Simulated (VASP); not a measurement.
# TiIN (Pmmn) in VASP: a series of runs

Aim: see how the results for TiIN move with the level of theory and the settings. Levels: BLYP+D3(BJ), PBEsol. Tasks: relaxation of cell and atoms.

All numbers are computed with VASP 6.6.1; they aren't measurements. Logs are shortened: lines on timing, memory, paths and dates and some standing lists are left out, and cuts for length are marked.

### 1 The cell of the first run

The structure is orthorhombic, space group Pmmn (No. 59). Conventional cell: a = 3.515 Å, b = 3.941 Å, c = 8.955 Å, α = 90.00°, β = 90.00°, γ = 90.00°. Within 2.8 Å of Ti (site symmetry mm2) lie 4 N at 2.01 to 2.02 Å and 2 I at 2.74 Å. Within 3.7 Å of I (site symmetry mm2) lie 2 Ti at 2.74 Å and 5 N at 3.09 to 3.67 Å and 2 I at 3.51 to 3.52 Å. Within 2.7 Å of N (site symmetry mm2) lie 4 Ti at 2.01 to 2.02 Å and 4 N at 2.69 Å.

### 2 Relaxation of cell and atoms, BLYP+D3(BJ)

The input, INCAR:

```
PREC = Accurate ; ENCUT = 600
EDIFF = 1E-6 ; ISMEAR = -1
SIGMA = 0.01 ; LREAL = F
LASPH = T ; NELM = 100
ALGO = Normal ; ISIF = 3
LWAVE = F ; LCHARG = F
GGA = B5 ; ALDAX = 1.0
AGGAX = 1.0 ; AGGAC = 1.0
ALDAC = 0.0 ; IVDW = 12
VDW_S6 = 1.0 ; VDW_S8 = 2.6996
VDW_A1 = 0.4298 ; VDW_A2 = 4.2359
IBRION = 2 ; NSW = 80
EDIFFG = -0.01
```

The input, KPOINTS:

```
regular mesh
0
Gamma
  6 6 2
```

The input, POSCAR:

```
TiIN
1.0
    3.5150000000      0.0000000000      0.0000000000
    0.0000000000      3.9410000000      0.0000000000
    0.0000000000      0.0000000000      8.9550000000
Ti I N
2 2 2
Direct
    0.0000000000      0.5000000000      0.0800000000
    0.5000000000      0.0000000000      0.9200000000
    0.5000000000      0.5000000000      0.3150000000
    0.0000000000      0.0000000000      0.6850000000
    0.5000000000      0.5000000000      0.9700000000
    0.0000000000      0.0000000000      0.0300000000
```

Potentials or basis: VASP PAW PBE potentials, release 64 (Ti_sv, I, N).

Run with:

```bash
$ cat potpaw_PBE.64/Ti_sv/POTCAR potpaw_PBE.64/I/POTCAR potpaw_PBE.64/N/POTCAR > POTCAR
$ mpirun -np 1 vasp_std > vasp.out
```

OUTCAR:

```text
PREC = Accurate
   ENCUT = 600
   EDIFF = 1E-6
   ISMEAR = -1
   LREAL = F
   LASPH = T
   NELM = 100
   ISIF = 3
   GGA = B5
   IVDW = 12
   IBRION = 2
   NSW = 80
   EDIFFG = -0.01
 IVDW          = 12

 ion  position               nearest neighbor table
   1  0.000  0.500  0.080-   5 2.01   5 2.01   6 2.02   6 2.02   3 2.74   3 2.74
   2  0.500  0.000  0.920-   6 2.01   6 2.01   5 2.02   5 2.02   4 2.74   4 2.74
   3  0.500  0.500  0.315-   1 2.74   1 2.74
   4  0.000  0.000  0.685-   2 2.74   2 2.74
   5  0.500  0.500  0.970-   1 2.01   1 2.01   2 2.02   2 2.02
   6  0.000  0.000  0.030-   2 2.01   2 2.01   1 2.02   1 2.02

  LATTYP: Found a simple orthorhombic cell.
 ALAT       =     3.5150000000
 B/A-ratio  =     1.1211948791
 C/A-ratio  =     2.5476529161

  Lattice vectors:

 A1 = (   3.5150000000,   0.0000000000,   0.0000000000)
 A2 = (   0.0000000000,   3.9410000000,   0.0000000000)
 A3 = (   0.0000000000,   0.0000000000,   8.9550000000)

Analysis of symmetry for initial positions (statically):
=====================================================================
 Subroutine PRICEL returns:
 Original cell was already a primitive cell.

 Routine SETGRP: Setting up the symmetry group for a
 simple orthorhombic supercell.

 Subroutine GETGRP returns: Found  8 space group operations
 (whereof  4 operations were pure point group operations)
 out of a pool of  8 trial point group operations.

The static configuration has the point symmetry C_2v.
 The point group associated with its full space group is D_2h.

Analysis of symmetry for dynamics (positions and initial velocities):
=====================================================================
 Subroutine PRICEL returns:
 Original cell was already a primitive cell.

 Routine SETGRP: Setting up the symmetry group for a
 simple orthorhombic supercell.

 Subroutine GETGRP returns: Found  8 space group operations
 (whereof  4 operations were pure point group operations)
 out of a pool of  8 trial point group operations.

The dynamic configuration has the point symmetry C_2v.
 The point group associated with its full space group is D_2h.

 Subroutine INISYM returns: Found  8 space group operations
 (whereof  4 operations are pure point group operations),
 and found     1 'primitive' translations

----------------------------------------------------------------------------------------

                                     Primitive cell

  volume of cell :     124.0502

  direct lattice vectors                    reciprocal lattice vectors
     3.515000000  0.000000000  0.000000000     0.284495021  0.000000000  0.000000000
     0.000000000  3.941000000  0.000000000     0.000000000  0.253742705  0.000000000
     0.000000000  0.000000000  8.955000000     0.000000000  0.000000000  0.111669458

  length of vectors
     3.515000000  3.941000000  8.955000000     0.284495021  0.253742705  0.111669458

  position of ions in fractional coordinates (direct lattice)
     0.000000000  0.500000000  0.080000000
     0.500000000  0.000000000  0.920000000
     0.500000000  0.500000000  0.315000000
     0.000000000  0.000000000  0.685000000
     0.500000000  0.500000000  0.970000000
     0.000000000  0.000000000  0.030000000

  ion indices of the primitive-cell ions
   primitive index   ion index
                 1           1
                 2           2
                 3           3
                 4           4
                 5           5
                 6           6

----------------------------------------------------------------------------------------

 KPOINTS: regular mesh

Automatic generation of k-mesh.
 Grid dimensions read from file:
 generate k-points for:    6    6    2

 Generating k-lattice:

  Cartesian coordinates                     Fractional coordinates (reciprocal lattice)
     0.047415837  0.000000000  0.000000000     0.166666667  0.000000000  0.000000000
     0.000000000  0.042290451  0.000000000     0.000000000  0.166666667  0.000000000
     0.000000000  0.000000000  0.055834729     0.000000000  0.000000000  0.500000000

  Length of vectors
     0.047415837  0.042290451  0.055834729

  Shift w.r.t. Gamma in fractional coordinates (k-lattice)
     0.000000000  0.000000000  0.000000000

 Subroutine IBZKPT returns following result:
 ===========================================

 Found     32 irreducible k-points:

 Following reciprocal coordinates:
            Coordinates               Weight
  0.000000  0.000000  0.000000      1.000000
  0.166667  0.000000  0.000000      2.000000
  0.333333  0.000000  0.000000      2.000000
  0.500000  0.000000  0.000000      1.000000
  0.000000  0.166667  0.000000      2.000000
  0.166667  0.166667  0.000000      4.000000
[... 16 lines left out ...]
  0.333333  0.166667  0.500000      4.000000
  0.500000  0.166667  0.500000      2.000000
 [... further k-points ...]
   k-points           NKPTS =     32   k-points in BZ     NKDIM =     32   number of bands    NBANDS=     28
   number of dos      NEDOS =    301   number of ions     NIONS =      6
   total plane-waves  NPLWV =  64512
   dimension x,y,z NGX =    28 NGY =   32 NGZ =   72
   dimension x,y,z NGXF=    56 NGYF=   64 NGZF=  144
   ions per type =               2   2   2
   NGX,Y,Z   is equivalent  to a cutoff of  13.24, 13.50, 13.37 a.u.
   NGXF,Y,Z  is equivalent  to a cutoff of  26.49, 27.00, 26.73 a.u.
 SYSTEM =  unknown system
   PREC   = accura    normal or accurate (medium, high low for compatibility)
   ISTART =      0    job   : 0-new  1-cont  2-samecut
   ICHARG =      2    charge: 1-file 2-atom 10-const
   ISPIN  =      1    spin polarized calculation?
   LNONCOLLINEAR =      F non collinear calculations
   LSORBIT =      F    spin-orbit coupling
   LASPH  =      T    aspherical Exc in radial PAW
   ENCUT  =  600.0 eV  44.10 Ry    6.64 a.u.   7.02  7.87 17.89*2*pi/ulx,y,z
   NELM   =    100;   NELMIN=  2; NELMDL= -5     # of ELM steps
   EDIFF  = 0.1E-05   stopping-criterion for ELM
   LREAL  =      F    real-space projection
   EDIFFG = -.1E-01   stopping-criterion for IOM
   NSW    =     80    number of steps for IOM
   IBRION =      2    ionic relax: 0-MD 1-quasi-New 2-CG
   NFREE  =      1    steps in history (QN), initial steepest desc. (CG)
   ISIF   =      3    stress and relaxation
   ISYM   =      2    0-nonsym 1-usesym 2-fastsym
   POTIM  = 0.5000    time-step for ionic-motion
   TEBEG  =    0.0;   TEEND  =   0.0 temperature during run
   PSTRESS=    0.0 pullay stress
   NELECT =      48.0000    total number of electrons
   NUPDOWN=      -1.0000    fix difference up-down
   EMIN   =  10.00;   EMAX   =-10.00  energy-range for DOS
   EFERMI =   0.00;   METHOD = LEGACY
   ISMEAR =    -1;   SIGMA  =   0.01  broadening in eV -4-tet -1-fermi 0-gaus
   EFERMI_NEDOS =   21; number of points for ismear=-14 and -15
   IALGO  =     38    algorithm
   IMIX   =      4    mixing-type and parameters
     AMIX     =   0.40;   BMIX     =  1.00
     AMIX_MAG =   1.60;   BMIX_MAG =  1.00
  volume/ion in A,a.u.               =      20.68       139.52
  Fermi-wavevector in a.u.,A,eV,Ry     =   1.192952  2.254351 19.362904  1.423133
  Thomas-Fermi vector in A             =   2.328977
   LORBIT       =      0    0 simple, 1 ext, 2 COOP (PROOUT), +10 PAW based schemes
   GGA     = B5    functional components
   LHFCALC =     F    Hartree Fock is set to
   AEXX    =    0.0000 exact exchange contribution
   IVDW    =    12    specifies the selected vdW correction
   LEPSILON=     F    determine dielectric tensor
   LRPA    =     F    only Hartree local field effects (RPA)
 conjugate gradient relaxation of ions
 non-spin polarized calculation
  energy-cutoff  :      600.00
  volume of cell :      124.05
 maximum number of plane-waves:      4184
   NGX = 15   NGY = 15   NGZ = 35

--------------------------------------- Ionic step        1  -------------------------------------------

 number of electron      48.0000002 magnetization

 Free energy of the ion-electron system (eV)
  ---------------------------------------------------
  ext. energy  EPLUGINS =         0.00000000
  ---------------------------------------------------
  free energy    TOTEN  =       -38.81703150 eV

  energy without entropy =      -38.81700412  energy(sigma->0) =      -38.81701781

------------------------ aborting loop because EDIFF is reached ----------------------------------------

 Edisp (eV)   -4.63338

 E8    (eV) :    -3.3941

  FORCE on cell =-STRESS in cart. coord.  units (eV):
  Direction    XX          YY          ZZ          XY          YZ          ZX
  --------------------------------------------------------------------------------------
  -------------------------------------------------------------------------------------
  Total       2.39618    -1.48689     3.29012     0.00000     0.00000     0.00000
  in kB      30.94801   -19.20401    42.49373     0.00000     0.00000     0.00000
  external pressure =       18.08 kB  Pullay stress =        0.00 kB
[... 109 lines left out ...]
  FREE ENERGIE OF THE ION-ELECTRON SYSTEM (eV)
  ---------------------------------------------------
  free  energy   TOTEN  =       -43.5414365084 eV

  energy  without entropy=      -43.5409112814  energy(sigma->0) =      -43.54117389

[... ionic steps 4 to 20 ...]

--------------------------------------- Ionic step       21  -------------------------------------------

 number of electron      47.9999997 magnetization

------------------------ aborting loop because EDIFF is reached ----------------------------------------

 Edisp (eV)   -4.69903

 E8    (eV) :    -3.4421
[... 77 lines left out ...]
  energy  without entropy=      -43.5819463606  energy(sigma->0) =      -43.58213891

--------------------------------------- Ionic step       23  -------------------------------------------

 number of electron      47.9999997 magnetization

 Free energy of the ion-electron system (eV)
  ---------------------------------------------------
  ext. energy  EPLUGINS =         0.00000000
  ---------------------------------------------------
  free energy    TOTEN  =       -38.88339421 eV

  energy without entropy =      -38.88300912  energy(sigma->0) =      -38.88320167

 E-fermi :   5.8986     XC(G=0):  -9.2467

 val. band max:        5.8986473417   @ k =   0.0000   0.0000   0.0000
 cond. band min:       5.8986522717   @ k =   0.0000   0.0000   0.5000
 fundamental gap:      0.0000049300
 Fermi energy:         5.8986497692

 k-point     1 :       0.0000    0.0000    0.0000
  band No.  band energies     occupation
      1     -51.4983      2.00000
      2     -51.4296      2.00000
      3     -27.9937      2.00000
      4     -27.9631      2.00000
      5     -27.8874      2.00000
      6     -27.8853      2.00000
[... 733 lines left out ...]
     27       7.2723      0.00000
     28       7.2723      0.00000

 [... further k-points ...]

------------------------ aborting loop because EDIFF is reached ----------------------------------------

 Edisp (eV)   -4.69895

 E8    (eV) :    -3.4420

  FORCE on cell =-STRESS in cart. coord.  units (eV):
  Direction    XX          YY          ZZ          XY          YZ          ZX
  --------------------------------------------------------------------------------------
  -------------------------------------------------------------------------------------
  Total      -0.00252     0.01834    -0.01882     0.00000     0.00000     0.00000
  in kB      -0.03331     0.24206    -0.24832     0.00000     0.00000     0.00000
  external pressure =       -0.01 kB  Pullay stress =        0.00 kB
[... 21 lines left out ...]
  FREE ENERGIE OF THE ION-ELECTRON SYSTEM (eV)
  ---------------------------------------------------
  free  energy   TOTEN  =       -43.5823468584 eV

  energy  without entropy=      -43.5819617691  energy(sigma->0) =      -43.58215431

 reached required accuracy - stopping structural energy minimisation
```

Run time: 23 min. Hardware: 1 thread of AMD EPYC 9R45 (Zen 5), shared host; peak memory 0.33 GiB.

Results:

```yaml
Free_energy: -43.5823 eV
Relaxed_volume: 20.23 Å³/atom
Relaxed_cell: a = 3.521 Å, b = 3.931 Å, c = 8.771 Å, α = 90.00°, β = 90.00°, γ = 90.00°
Space_group_after_relaxing_to_0.1_Å: Pmmn (No. 59)
Energy_gained_by_relaxing: 22.0 meV/atom
Ionic_steps: 23
Pressure_after_relaxing: 0.0 GPa
Largest_force_after_relaxing: 0.007 eV/Å
Band_gap_on_the_k_mesh: zero (filled and empty bands touch)
Dispersion_energy_per_atom: -0.783 eV
```

Forces in eV/Å, atoms in the order of the input:
```
Ti   0.000  0.000 -0.004
Ti   0.000  0.000  0.004
I    0.000  0.000  0.007
I    0.000  0.000 -0.007
N    0.000  0.000  0.004
N    0.000  0.000 -0.004
```

Step by step:
| step | energy change (eV) | largest force (eV/Å) | pressure (GPa) | volume (Å³) |
| --- | --- | --- | --- | --- |
| 1 | 0.0000 | 0.9466 | 1.81 | 124.05 |
| 2 | -0.0641 | 0.2334 | -1.76 | 128.23 |
| 3 | -0.0910 | 0.1674 | -0.67 | 126.72 |
| 4 | -0.0910 | 0.1803 | -0.64 | 126.66 |
| 5 | -0.0989 | 0.1609 | 0.16 | 125.39 |
| 6 | -0.0997 | 0.1645 | 0.62 | 124.72 |
| 7 | -0.1043 | 0.1437 | 0.52 | 124.53 |
| 8 | -0.1137 | 0.0800 | 0.25 | 123.96 |
| 9 | -0.1123 | 0.0558 | -0.23 | 122.80 |
| 10 | -0.1165 | 0.0226 | 0.06 | 123.44 |
| 11 | -0.1222 | 0.0374 | -0.24 | 123.38 |
| 12 | -0.1253 | 0.1268 | -0.65 | 123.29 |
| 13 | -0.1286 | 0.1060 | 0.06 | 122.18 |
| 14 | -0.1287 | 0.1086 | 0.09 | 122.09 |
| 15 | -0.1299 | 0.0778 | 0.08 | 122.00 |
| 16 | -0.1307 | 0.0876 | 0.05 | 121.86 |
| 17 | -0.1313 | 0.0363 | -0.14 | 121.92 |
| 18 | -0.1313 | 0.0121 | -0.24 | 121.94 |
| 19 | -0.1318 | 0.0094 | -0.13 | 121.68 |
| 20 | -0.1319 | 0.0107 | 0.01 | 121.39 |
| 21 | -0.1319 | 0.0106 | 0.01 | 121.40 |
| 22 | -0.1319 | 0.0105 | 0.00 | 121.42 |
| 23 | -0.1319 | 0.0069 | 0.00 | 121.40 |

Final structure:
```
Ti I N
1.0
     3.52088    0.00000    0.00000
     0.00000    3.93107    0.00000
     0.00000    0.00000    8.77115
Ti I N
2 2 2
Direct
  0.00000 0.50000 0.07991
  0.50000 0.00000 0.92009
  0.50000 0.50000 0.32989
  0.00000 0.00000 0.67011
  0.50000 0.50000 0.96207
  0.00000 0.00000 0.03793
```

Caveat: the PAW data sets were made with another functional, which shifts forces and pressure a little; spin-orbit coupling is left out, which moves the levels of the heavy elements.

### 3 Relaxation of cell and atoms, PBEsol

The input, INCAR:

```
SYSTEM = TiIN
ALGO = Normal ; EDIFF = 1E-6
EDIFFG = -0.01 ; ENCUT = 600
GGA = PS ; IBRION = 2
ISIF = 3 ; ISMEAR = -1
LASPH = .TRUE. ; LCHARG = .FALSE.
LREAL = .FALSE. ; LWAVE = .FALSE.
NELM = 100 ; NSW = 80
PREC = Accurate ; SIGMA = 0.01
```

The input, KPOINTS:

```
k-points
0
G
  6 6 2
  0 0 0
```

POSCAR is that of step 2.

Potentials or basis: VASP PAW PBE potentials, release 64 (Ti_sv, I, N).

Run with:

```bash
$ cat potpaw_PBE.64/Ti_sv/POTCAR potpaw_PBE.64/I/POTCAR potpaw_PBE.64/N/POTCAR > POTCAR
$ mpirun -np 1 vasp_std > vasp.out
```

It took 9.2 min on 1 thread of AMD EPYC 9R45 (Zen 5), shared host; peak memory 0.31 GiB.

It converged, with:

| Item | Value |
| --- | --- |
| Free energy | -44.8474 eV |
| Relaxed volume | 20.70 Å³/atom |
| Relaxed cell | a = 3.488 Å, b = 3.942 Å, c = 9.029 Å, α = 90.00°, β = 90.00°, γ = 90.00° |
| Space group after relaxing (to 0.1 Å) | Pmmn (No. 59) |
| Energy gained by relaxing | 13.4 meV/atom |
| Ionic steps | 13 |
| Pressure after relaxing | 0.0 GPa |
| Largest force after relaxing | 0.007 eV/Å |
| Band gap on the k mesh | 0.10 eV |

Forces on the atoms (eV/Å):
```
Ti   0.000  0.000 -0.007
Ti   0.000  0.000  0.007
I    0.000  0.000 -0.004
I    0.000  0.000  0.004
N    0.000  0.000  0.005
N    0.000  0.000 -0.005
```

Step by step:
```
step  energy change (eV)  largest force (eV/Å)  pressure (GPa)  volume (Å³)
   1              0.0000                0.8651            0.24       124.05
   2             -0.0546                0.2058            0.20       124.58
   3             -0.0651                0.1491            0.12       124.44
   4             -0.0651                0.1530            0.12       124.43
   5             -0.0702                0.1455           -0.13       124.71
   6             -0.0730                0.1235           -0.70       125.30
   7             -0.0733                0.1302           -0.58       125.14
   8             -0.0761                0.1236           -0.24       124.72
   9             -0.0774                0.1161            0.21       124.17
  10             -0.0793                0.0555            0.12       124.16
  11             -0.0801                0.0193            0.02       124.15
  12             -0.0801                0.0181            0.02       124.14
  13             -0.0802                0.0067           -0.02       124.17
```

Final structure:
```
Ti I N
1.0
     3.48828    0.00000    0.00000
     0.00000    3.94239    0.00000
     0.00000    0.00000    9.02913
Ti I N
2 2 2
Direct
  0.00000 0.50000 0.07425
  0.50000 0.00000 0.92575
  0.50000 0.50000 0.31714
  0.00000 0.00000 0.68286
  0.50000 0.50000 0.96311
  0.00000 0.00000 0.03689
```

Levels at points of the mesh, in eV from the valence-band top:
```
           k point  band 22  band 23  band 24  band 25  band 26  band 27
(0.00, 0.00, 0.00)    -0.42    -0.37     0.00     0.32     1.79     1.94
(0.50, 0.00, 0.00)    -1.55    -0.16    -0.16     1.62     1.62     1.70
(0.00, 0.50, 0.00)    -2.29    -0.05    -0.05     1.50     1.50     2.24
(0.50, 0.50, 0.00)    -2.05    -1.91    -1.91     1.24     1.24     2.35
(0.00, 0.00, 0.50)    -0.42    -0.19     0.00     0.10     1.64     2.05
(0.50, 0.00, 0.50)    -1.42    -0.16    -0.16     1.40     1.40     1.71
(0.00, 0.50, 0.50)    -1.54    -0.04    -0.04     1.53     1.53     2.24
(0.50, 0.50, 0.50)    -1.99    -1.98    -1.98     1.33     1.33     2.31
```

Caveat: the PAW data sets were made with another functional, which shifts forces and pressure a little; spin-orbit coupling is left out, which moves the levels of the heavy elements; this functional lacks dispersion, which binds layers or chains, so the pressure and a relaxed spacing across them are unreliable.
